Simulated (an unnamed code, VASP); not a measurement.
## Cross-check of WSe2 between VASP and the unnamed code

One calculation is typed for both programs; each brings its own data sets. How far apart do they land? The cell is taken from a series of runs on this material, whose earlier steps may have relaxed, scaled, displaced or heated it; both programs get it as it stands.

Method: plane waves, with VASP 6.6.1 beside it; PBEsol, in the unnamed code.

**1. Set-up**

It takes space group P6_3/mmc (No. 194, hexagonal). Conventional cell: a = 3.231 Å, b = 3.231 Å, c = 12.413 Å, α = 90.00°, β = 90.00°, γ = 120.00°. Nearest to W lie 6 Se at 2.51 Å. Nearest to Se lie 3 W at 2.51 Å. Farther neighbours and most contacts between anions are not listed.

**2. VASP: single point, PBEsol**

With cell and atoms fixed, the geometry can't cause a difference; cores, projectors, grids and the points listed under the comparison can.

Lines of VASP's logs that name or quote its potential files are left out.

INCAR reads:

```
SYSTEM = WSe2
PREC = Accurate
ENCUT = 520
EDIFF = 1E-06
NELM = 120
ISMEAR = 0
SIGMA = 0.01
LREAL = .FALSE.
ALGO = Normal
GGA = PS
NBANDS = 24
LASPH = .TRUE.
LORBIT = 11
LWAVE = .FALSE.
LCHARG = .FALSE.
ISIF = 2
GGA_COMPAT = .FALSE.
EFERMI = MIDGAP
KPAR = 2
```

POSCAR reads:

```
WSe2
1.0
    3.2305812555      0.0000000000      0.0000000000
   -1.6152906278      2.7977654363      0.0000000000
    0.0000000000      0.0000000000     12.4129438186
W Se
2 4
Direct
    0.3333333334      0.6666666668      0.2500000000
    0.6666666668      0.3333333334      0.7500000000
    0.3333333334      0.6666666668      0.6145721232
    0.6666666668      0.3333333334      0.1145721232
    0.3333333334      0.6666666668      0.8854278768
    0.6666666668      0.3333333334      0.3854278768
```

KPOINTS reads:

```
Automatic mesh
0
Gamma
8 8 2
0 0 0
```

Potentials, in the order of the species: W and Se (PBE family, release 64).

Run with:

```bash
$ mpirun -np 2 vasp_std
```

Numbers of over 12 decimals in the logs are rounded to 6 here.

The program printed:

```text
[banner, memory and clock lines left out]
running    2 mpi-ranks, on    1 nodes
 distrk:  each k-point on    1 cores,    2 groups
 distr:  one band on    1 cores,    1 groups

 POSCAR found type information on POSCAR W Se
 POSCAR found :  2 types and       6 ions
|                                                                             |
|               ----> ADVICE to this user running VASP <----                  |
|                                                                             |
|     You enforced a specific xc type in the INCAR file but a different       |
|     [... a line on the potential file left out ...]
|     I HOPE YOU KNOW WHAT YOU ARE DOING!                                     |
|                                                                             |

 LDA part: xc-table for (Slater+PW92), standard interpolation
 POSCAR, INCAR and KPOINTS ok, starting setup
 FFT: planning ... GRIDC
 FFT: planning ... GRID_SOFT
 FFT: planning ... GRID
 WAVECAR not read
 entering main loop
       N       E                     dE             d eps       ncg     rms          rms(c)
DAV:   1     0.188219251201E+03    0.18822E+03   -0.16032E+04   960   0.133E+03
DAV:   2    -0.328592137914E+02   -0.22108E+03   -0.21247E+03  1312   0.270E+02
DAV:   3    -0.482159498757E+02   -0.15357E+02   -0.15227E+02  1296   0.688E+01
DAV:   4    -0.484854918273E+02   -0.26954E+00   -0.26866E+00  1248   0.101E+01
DAV:   5    -0.484923063430E+02   -0.68145E-02   -0.68045E-02  1312   0.136E+00    0.339E+01
DAV:   6    -0.470040139879E+02    0.14883E+01   -0.62892E+00  1448   0.122E+01    0.140E+01
DAV:   7    -0.467550421113E+02    0.24897E+00   -0.37400E+00  1296   0.994E+00    0.768E+00
DAV:   8    -0.465739926255E+02    0.18105E+00   -0.60532E-01  1296   0.472E+00    0.676E-01
DAV:   9    -0.465726080888E+02    0.13845E-02   -0.61690E-02  1280   0.133E+00    0.403E-01
DAV:  10    -0.465715696061E+02    0.10385E-02   -0.63736E-03  1272   0.464E-01    0.222E-01
DAV:  11    -0.465714934492E+02    0.76157E-04   -0.90000E-04  1200   0.157E-01    0.125E-01
DAV:  12    -0.465714480309E+02    0.45418E-04   -0.30204E-04  1328   0.103E-01    0.446E-02
DAV:  13    -0.465714494442E+02   -0.14133E-05   -0.16206E-05  1200   0.241E-02    0.157E-02
DAV:  14    -0.465714491523E+02    0.29184E-06   -0.38680E-06  1112   0.101E-02
   1 F= -.46571449E+02 E0= -.46571449E+02  d E =0.000000E+00
```

Parts of OUTCAR (step 2):

```text
ion  position               nearest neighbor table
   1  0.333  0.667  0.250-   4 2.51   6 2.51   4 2.51   6 2.51   4 2.51   6 2.51
   2  0.667  0.333  0.750-   3 2.51   5 2.51   3 2.51   5 2.51   3 2.51   5 2.51
   3  0.333  0.667  0.615-   2 2.51   2 2.51   2 2.51
   4  0.667  0.333  0.115-   1 2.51   1 2.51   1 2.51
   5  0.333  0.667  0.885-   2 2.51   2 2.51   2 2.51
   6  0.667  0.333  0.385-   1 2.51   1 2.51   1 2.51

  LATTYP: Found a hexagonal cell.
 ALAT       =     3.2305812555
 C/A-ratio  =     3.8423252155

 Subroutine GETGRP returns: Found 24 space group operations
 (whereof 12 operations were pure point group operations)

The static configuration has the point symmetry D_3d.
 The point group associated with its full space group is D_6h.

 Found     20 irreducible k-points:

   k-points           NKPTS =     20   k-points in BZ     NKDIM =     20   number of bands    NBANDS=     24

   dimension x,y,z NGX =    24 NGY =   24 NGZ =   96
   dimension x,y,z NGXF=    48 NGYF=   48 NGZF=  192

   ENCUT  =  520.0 eV  38.22 Ry    6.18 a.u.   6.01  6.01 23.08*2*pi/ulx,y,z

   NELECT =      36.0000    total number of electrons

 k-points in reciprocal lattice and weights: Automatic mesh
   0.00000000  0.00000000  0.00000000       0.008
   0.12500000  0.00000000  0.00000000       0.047
   0.25000000  0.00000000  0.00000000       0.047
   0.37500000  0.00000000  0.00000000       0.047
   0.50000000  0.00000000  0.00000000       0.023
   0.12500000  0.12500000  0.00000000       0.047
   0.25000000  0.12500000  0.00000000       0.094
   0.37500000  0.12500000  0.00000000       0.094
   0.25000000  0.25000000  0.00000000       0.047
[...]
0.25000000  0.25000000  0.50000000       0.047
   0.37500000  0.25000000  0.50000000       0.047

 average (electrostatic) potential at core
       1 -39.5410       2 -39.5410       3 -52.3812       4 -52.3812       5 -52.3812
       6 -52.3812

 E-fermi :   6.5383

 k-point     1 :       0.0000    0.0000    0.0000
  band No.  band energies     occupation
    ...
     14       4.6440      2.00000
     15       4.6465      2.00000
     16       4.6465      2.00000
     17       5.3674      2.00000
     18       6.1211      2.00000
     19       8.7983      0.00000
     20       8.7983      0.00000
     21       8.8168      0.00000
     22       8.8168      0.00000
     23       8.8935      0.00000
    ...

 k-point     2 :       0.1250    0.0000    0.0000
  band No.  band energies     occupation
    ...
     14       4.2591      2.00000
     15       4.4259      2.00000
     16       4.7250      2.00000
     17       5.3729      2.00000
     18       5.6311      2.00000
     19       8.1563      0.00000
     20       8.4375      0.00000
     21       8.4687      0.00000
     22       8.5522      0.00000
     23       8.6541      0.00000
    ...

 k-point     3 :       0.2500    0.0000    0.0000
  band No.  band energies     occupation
    ...
     14       4.1503      2.00000
     15       4.3094      2.00000
     16       4.5029      2.00000
     17       4.5837      2.00000
     18       4.6988      2.00000
     19       7.3098      0.00000
     20       8.0119      0.00000
     21       8.3965      0.00000
     22       8.4028      0.00000
     23       8.4515      0.00000
    ...

  Total        2.7616525      2.7616525      2.9085430     -0.0000000      0.0000000      0.0000000
  in kB       39.4378161     39.4378161     41.5354875     -0.0000000      0.0000000      0.0000000
  external PRESSURE =      40.1370399 kB  Pullay stress =       0.0000000 kB

  energy-cutoff  :      520.00
  volume of cell :      112.19
      direct lattice vectors                 reciprocal lattice vectors
     3.230581256  0.000000000  0.000000000     0.309541820  0.178714053  0.000000000
    -1.615290628  2.797765436  0.000000000     0.000000000  0.357428106  0.000000000
     0.000000000  0.000000000 12.412943819     0.000000000  0.000000000  0.080561067

 POSITION                                       TOTAL-FORCE (eV/Angst)
 -----------------------------------------------------------------------------------
     -0.00000      1.86518      3.10324        -0.000000      0.000000      0.000000
      1.61529      0.93259      9.30971         0.000000      0.000000     -0.000000
     -0.00000      1.86518      7.62865         0.000000      0.000000      0.024056
      1.61529      0.93259      1.42218        -0.000000     -0.000000      0.024056
     -0.00000      1.86518     10.99077         0.000000      0.000000     -0.024056
      1.61529      0.93259      4.78429        -0.000000     -0.000000     -0.024056
 -----------------------------------------------------------------------------------
    total drift:                               -0.000000     -0.000000      0.000000

  FREE ENERGIE OF THE ION-ELECTRON SYSTEM (eV)
  ---------------------------------------------------
  free  energy   TOTEN  =       -46.5714491523 eV

  energy  without entropy=      -46.5714491523  energy(sigma->0) =      -46.57144915

 total charge
# of ion       s       p       d       tot
------------------------------------------
    1        0.547   0.651   4.281   5.479
    2        0.547   0.651   4.281   5.479
    3        1.479   2.353   0.078   3.910
    4        1.479   2.353   0.078   3.910
    5        1.479   2.353   0.078   3.910
    6        1.479   2.353   0.078   3.910
--------------------------------------------------
tot          7.010  10.713   8.876  26.599

[... 3 further parts left out ...]
```

This run has no spin polarisation, so a moment on W, if there is one, isn't seen. The data set W keeps the semicore shell frozen, which is cheaper and a little less accurate.

**3. The unnamed code: single point, PBEsol**

The unnamed code runs on its PAW soft_1 files.

The same cell, functional and mesh now go to the unnamed code, which takes its cutoff from its data sets.

input.yaml reads:

```yaml
crystal:
  lattice:
    - [3.2305812555, 0.0, 0.0]
    - [-1.6152906278, 2.7977654363, 0.0]
    - [0.0, 0.0, 12.4129438186]
  atoms:
    - { symbol: W, position: [0.3333333333, 0.6666666667, 0.25] }
    - { symbol: W, position: [0.6666666667, 0.3333333333, 0.75] }
    - { symbol: Se, position: [0.3333333333, 0.6666666667, 0.6145721232] }
    - { symbol: Se, position: [0.6666666667, 0.3333333333, 0.1145721232] }
    - { symbol: Se, position: [0.3333333333, 0.6666666667, 0.8854278768] }
    - { symbol: Se, position: [0.6666666667, 0.3333333333, 0.3854278768] }
kpoints:
  mp_grid: { grid: [8, 8, 2] }
  band_path:
    path:
      - [[0.0, 0.0, 0.0], [0.5, 0.0, 0.0], [0.33333333, 0.33333333, 0.0], [0.0, 0.0, 0.0], [0.0, 0.0, 0.5], [0.5, 0.0, 0.5], [0.33333333, 0.33333333, 0.5], [0.0, 0.0, 0.5]]
      - [[0.5, 0.0, 0.5], [0.5, 0.0, 0.0]]
      - [[0.33333333, 0.33333333, 0.0], [0.33333333, 0.33333333, 0.5]]
    npoints: 6
scf:
  occupations: { method: fixed }
  n_extra_bands: 10
hamiltonian:
  xc: pbesol
  pseudopotentials: { kind: paw, paw: { folder: soft_1 }, xc_functional: pbe }
output:
  optics:
    e_range: [0, 14]
    de: 0.025
    sigma: 0.1
    nscf_kmesh: { grid: [9, 9, 3] }
    kdotp_interpolation: "on"
    bands: { spectra_wanted_up_to: 14 }
  write_bands: true
```

Run with:

```bash
$ dft run input.yaml --threads 4 --pin off --max-ram 8192MiB --backend cpu --events-out ev --progress --plain --runs-dir out
```

The program printed:

```text
scf.n_extra_bands = 10 over 46 filled bands (N_el = 92.0): the run solves 56 bands
Engine: dft, aarch64-unknown-linux-gnu
Pseudopotentials: kind: paw
Pseudopotential: W, paw, valence charge 14, recommended cutoff 420 eV (normal), soft_1/W.paw
Pseudopotential: Se, paw, valence charge 16, recommended cutoff 420 eV (normal), soft_1/Se.paw
Functional definition: PBEsol
  exchange = pbesol_x
  correlation = pbesol_c
Crystal: 6 atoms, lattice volume = 112.193 Å³
Basis set: ecut = 420 eV, 2249 PW (Γ)
Bands: 56, of which v1, the nominal top of the filled ones, is band 46 counted from 1 (45 counted from 0)
Symmetry: 24 space group operations
Space group: P63/mmc (ITA 194), of the structure as read, at distance tolerance 4.8e-5 Å
k-points: 20 of 128
Non-local potential: W, projectors of the file, l = 0: 3, l = 1: 2, l = 2: 2, l = 3: 1
Non-local potential: Se, projectors of the file, l = 0: 2, l = 1: 2, l = 2: 3, l = 3: 1
PAW form: soft (Blöchl's): semilocal exchange-correlation on the pseudo side does not see the compensation charge
PAW frozen core: W, regenerated for the run's functional, and the local potential with it (the file was generated under x = pbe(κ = 0.804, μ = 0.219515), c = pbe(β = 0.066725))
PAW frozen core: Se, regenerated for the run's functional, and the local potential with it (the file was generated under x = pbe(κ = 0.804, μ = 0.219515), c = pbe(β = 0.066725))
PAW one-centre angular grid: W, 590 points (default); XC on 64 Gauss nodes
PAW one-centre angular grid: Se, 590 points (default); XC on 64 Gauss nodes
Initial density: superposition of atomic densities (chi_scale 0.1, normalization cell, long waves kept (reshape's long-wave potential 0.03 eV rms))
Initial wavefunctions: pseudopotential atomic-orbital guess
Functional: x = pbesol(κ = 0.804, μ = 0.123457), c = pbesol(β = 0.046)
SCF iter   1: F=—  HF=-42216.791332 eV  |F-HF|=—  |Δ(HF+E_count)|=         —  Δρ=3.98e-2  dr2=6.87e0  ethr=3.10e-3  ⟨swp⟩=4.7  Hψ=3450  notcnv=0  defer=117
preconditioner: auto → Resta (q_TF=auto, 2.640 Å⁻¹)  ε∞=6.2  [insulator: Δε(μ)=0.806 eV  Ē_g=9.202 eV  n_scr=40 (ndim 8)  ℏωp=21.0 eV  f_vac=0.005  ε∞_Penn≈6.2]
SCF iter   2: F=—  HF=-42215.758182 eV  |F-HF|=—  |Δ(HF+E_count)|=    1.03e0  Δρ=2.37e-2  dr2=8.40e-1  ethr=3.10e-3  ⟨swp⟩=2.2  Hψ=1553  notcnv=0  defer=107
SCF iter   3: F=—  HF=-42215.541185 eV  |F-HF|=—  |Δ(HF+E_count)|=   2.17e-1  Δρ=9.49e-3  dr2=2.37e-1  ethr=9.13e-4  ⟨swp⟩=2.0  Hψ=1414  notcnv=0  defer=139
SCF iter   4: F=—  HF=-42215.488353 eV  |F-HF|=—  |Δ(HF+E_count)|=   5.28e-2  Δρ=2.33e-3  dr2=7.44e-3  ethr=2.58e-4  ⟨swp⟩=2.0  Hψ=1405  notcnv=0  defer=145
SCF iter   5: F=—  HF=-42215.487890 eV  |F-HF|=—  |Δ(HF+E_count)|=   4.63e-4  Δρ=1.02e-3  dr2=1.65e-3  ethr=8.09e-6  ⟨swp⟩=2.0  Hψ=2033  notcnv=0  defer=158
SCF iter   6: F=—  HF=-42215.488098 eV  |F-HF|=—  |Δ(HF+E_count)|=   2.08e-4  Δρ=3.51e-4  dr2=1.29e-4  ethr=1.80e-6  ⟨swp⟩=2.0  Hψ=1983  notcnv=0  defer=157
SCF iter   7: F=—  HF=-42215.488188 eV  |F-HF|=—  |Δ(HF+E_count)|=   9.00e-5  Δρ=7.20e-5  dr2=4.93e-6  ethr=1.41e-7  ⟨swp⟩=2.0  Hψ=1433  notcnv=0  defer=70
SCF iter   8: F=—  HF=-42215.488190 eV  |F-HF|=—  |Δ(HF+E_count)|=   1.83e-6  Δρ=2.57e-5  dr2=6.65e-7  ethr=5.36e-9  ⟨swp⟩=2.2  Hψ=1590  notcnv=0  defer=50
SCF iter   9: F=—  HF=-42215.488190 eV  |F-HF|=—  |Δ(HF+E_count)|=   5.67e-7  Δρ=6.48e-6  dr2=3.29e-8  ethr=7.23e-10  ⟨swp⟩=2.0  Hψ=1418  notcnv=0  defer=50
SCF iter  10: F=—  HF=-42215.488190 eV  |F-HF|=—  |Δ(HF+E_count)|=   8.43e-9  Δρ=8.63e-7  dr2=6.69e-10  ethr=3.57e-11  ⟨swp⟩=2.0  Hψ=1427  notcnv=0  defer=50
SCF iter  11: F=—  HF=-42215.488190 eV  |F-HF|=—  |Δ(HF+E_count)|=  3.06e-10  Δρ=2.30e-7  dr2=3.84e-11  ethr=1.00e-12  ⟨swp⟩=2.0  Hψ=1446  notcnv=0  defer=50
SCF iter  12: F=-42215.488190 eV  HF=-42215.488190 eV  |F-HF|=2.18e-11  |Δ(HF+E_count)|=  7.28e-12  Δρ=3.37e-8  dr2=1.69e-12  ethr=1.00e-12  ⟨swp⟩=10.0  Hψ=4013  notcnv=0
SCF 1 converged in 12 iterations: F = -42215.488190 eV  dr2 = 1.69e-12
  greatest PAW one-centre occupation: 1.000 electrons in one spin orbital (limit 2), on the Se atom at site 5 (counted from 0), in its partial waves of l = 2
NSCF: frozen V_eff on 57 k-points
NSCF: frozen V_eff on 24 k-points
[...]
output.optics: what the bands over the 88 summed would add to eps1, eps2 and the energy-loss function is held between a lower and an upper bound (6 Lanczos steps). eps1, eps2 and their loss function (loss_summed_bands) are given on every row as the summed bands alone make them. Along an axis, on a row where the two bounds hold the loss function to about 1 % of the greater of itself and 0.5 % of |1/eps|, its cell (loss_completed) is given, with the completed eps1 and eps2 that it is formed of (a cell that is left empty reads nan in the table and null in the record). The two bounds hold it so along every axis on all 561 rows up to 14.000 eV. [rest of the remark cut]
SCF converged after 12 iterations
Free energy (F): -42215.488190 eV
Harris-Foulkes:  -42215.488190 eV  (|F-HF|=2.18e-11)
Internal energy: -42215.488190 eV  (E = F + TS)
E sigma→0 (E₀):  -42215.488190 eV
Fermi energy:    13.985794 eV
--- Per-component energies (eV) ---
  E_band       = -1603.085819
  E_kinetic    = 1295.708365
  E_local      = -11270.516470  (includes V_loc(G=0)·N_el)
  E_nonlocal   = -1455.829218
  E_hartree    = 5870.837812
  E_xc         = -874.493753
  E_vxc        = -829.485858  (∫ρ·V_xc dr)
  E_paw        = -25247.279064  (= ΣΔE_a)
  E_vpaw       = -1084.637104  (= ΣTr[D̂ρ^β])
  E_aug_tail   = -0.001164  (compensation charges beyond the density's cutoff)
  E_ewald      = -10538.392221
  E_core_change = 4.477523  (= ΣΔE_core)
  E_smearing   = -0.000000  (= −TS)
  E_closure    = 0.000000  (closes the sum)
  Σ components = -42215.488190   (vs F -42215.488190, Δ=0.00e0)
--- Band table (eV; the first three rows and the last of 20) ---
  k-point 0: bands = [... 42 lower, 12.5066, 12.5109, 13.2036, 13.9858, 16.6474, 16.6474, 16.6640, 16.6640, ... 6 higher]
  k-point 1: bands = [... 42 lower, 12.4556, 12.4556, 13.7993, 13.7993, 16.6362, 16.6362, 16.6362, 16.6362, ... 6 higher]
  k-point 2: bands = [... 42 lower, 12.2832, 12.5926, 13.2124, 13.4940, 16.0082, 16.2945, 16.3195, 16.4076, ... 6 higher]
  k-point 19: bands = [... 42 lower, 11.0878, 11.0878, 13.3424, 13.3424, 15.6226, 15.6226, 16.2829, 16.2829, ... 6 higher]
```

Elapsed: 72 s, on 4 threads of Arm Neoverse V2, shared host; peak memory 1.6 GiB.

**4. Comparison**

Known differences besides the potentials themselves: fixed occupations in the unnamed code, narrow Gaussian smearing in VASP; the data sets hold 92 valence electrons in the unnamed code (on its PAW soft_1 files) and 36 in VASP; the cutoff is 420 eV in the unnamed code and 520 eV in VASP; the unnamed code makes its cores anew for this functional, VASP keeps those of its PBE data sets. Total energies have different zeros and are not compared.

The two programs side by side:

```csv
quantity,unnamed code,VASP,difference
gap on the k mesh (eV),0.835,0.834,0.000
```

A gap on the mesh is an upper bound, since the band edges may lie between its points; neither run holds spin-orbit coupling, which can move the band edges of a compound of W.

**5. Summary of results**

```yaml
difference_in_gap_on_the_k_mesh_single_point_pbesol: 4.2e-4 eV
```

The difference in gap on the k mesh is 4.2e-4 eV (single point, PBEsol), within the 0.08 eV picked in this series as the mark of a large difference. The data sets hold unlike numbers of valence electrons (92 in the unnamed code and 36 in VASP), so part of the differences may come from the potentials. Such differences can come from data sets, numerical settings and the points named under the comparisons, not from the functional's error against experiment.

[Lines on the potential files, build, host, timing and source positions are cut from VASP's logs without a mark.]

[Logs are printed without paths, hosts, clocks, repeated set-up lines and the standing remarks that a program may print on its own settings, such as how far it seeks lower states.]

[Hosts, paths, dates, database ids (printed as entryN), source tags and the programs' standing remarks are cut or masked in the printed files.]

[VASP runs that did not converge can be left out without a line of their own.]
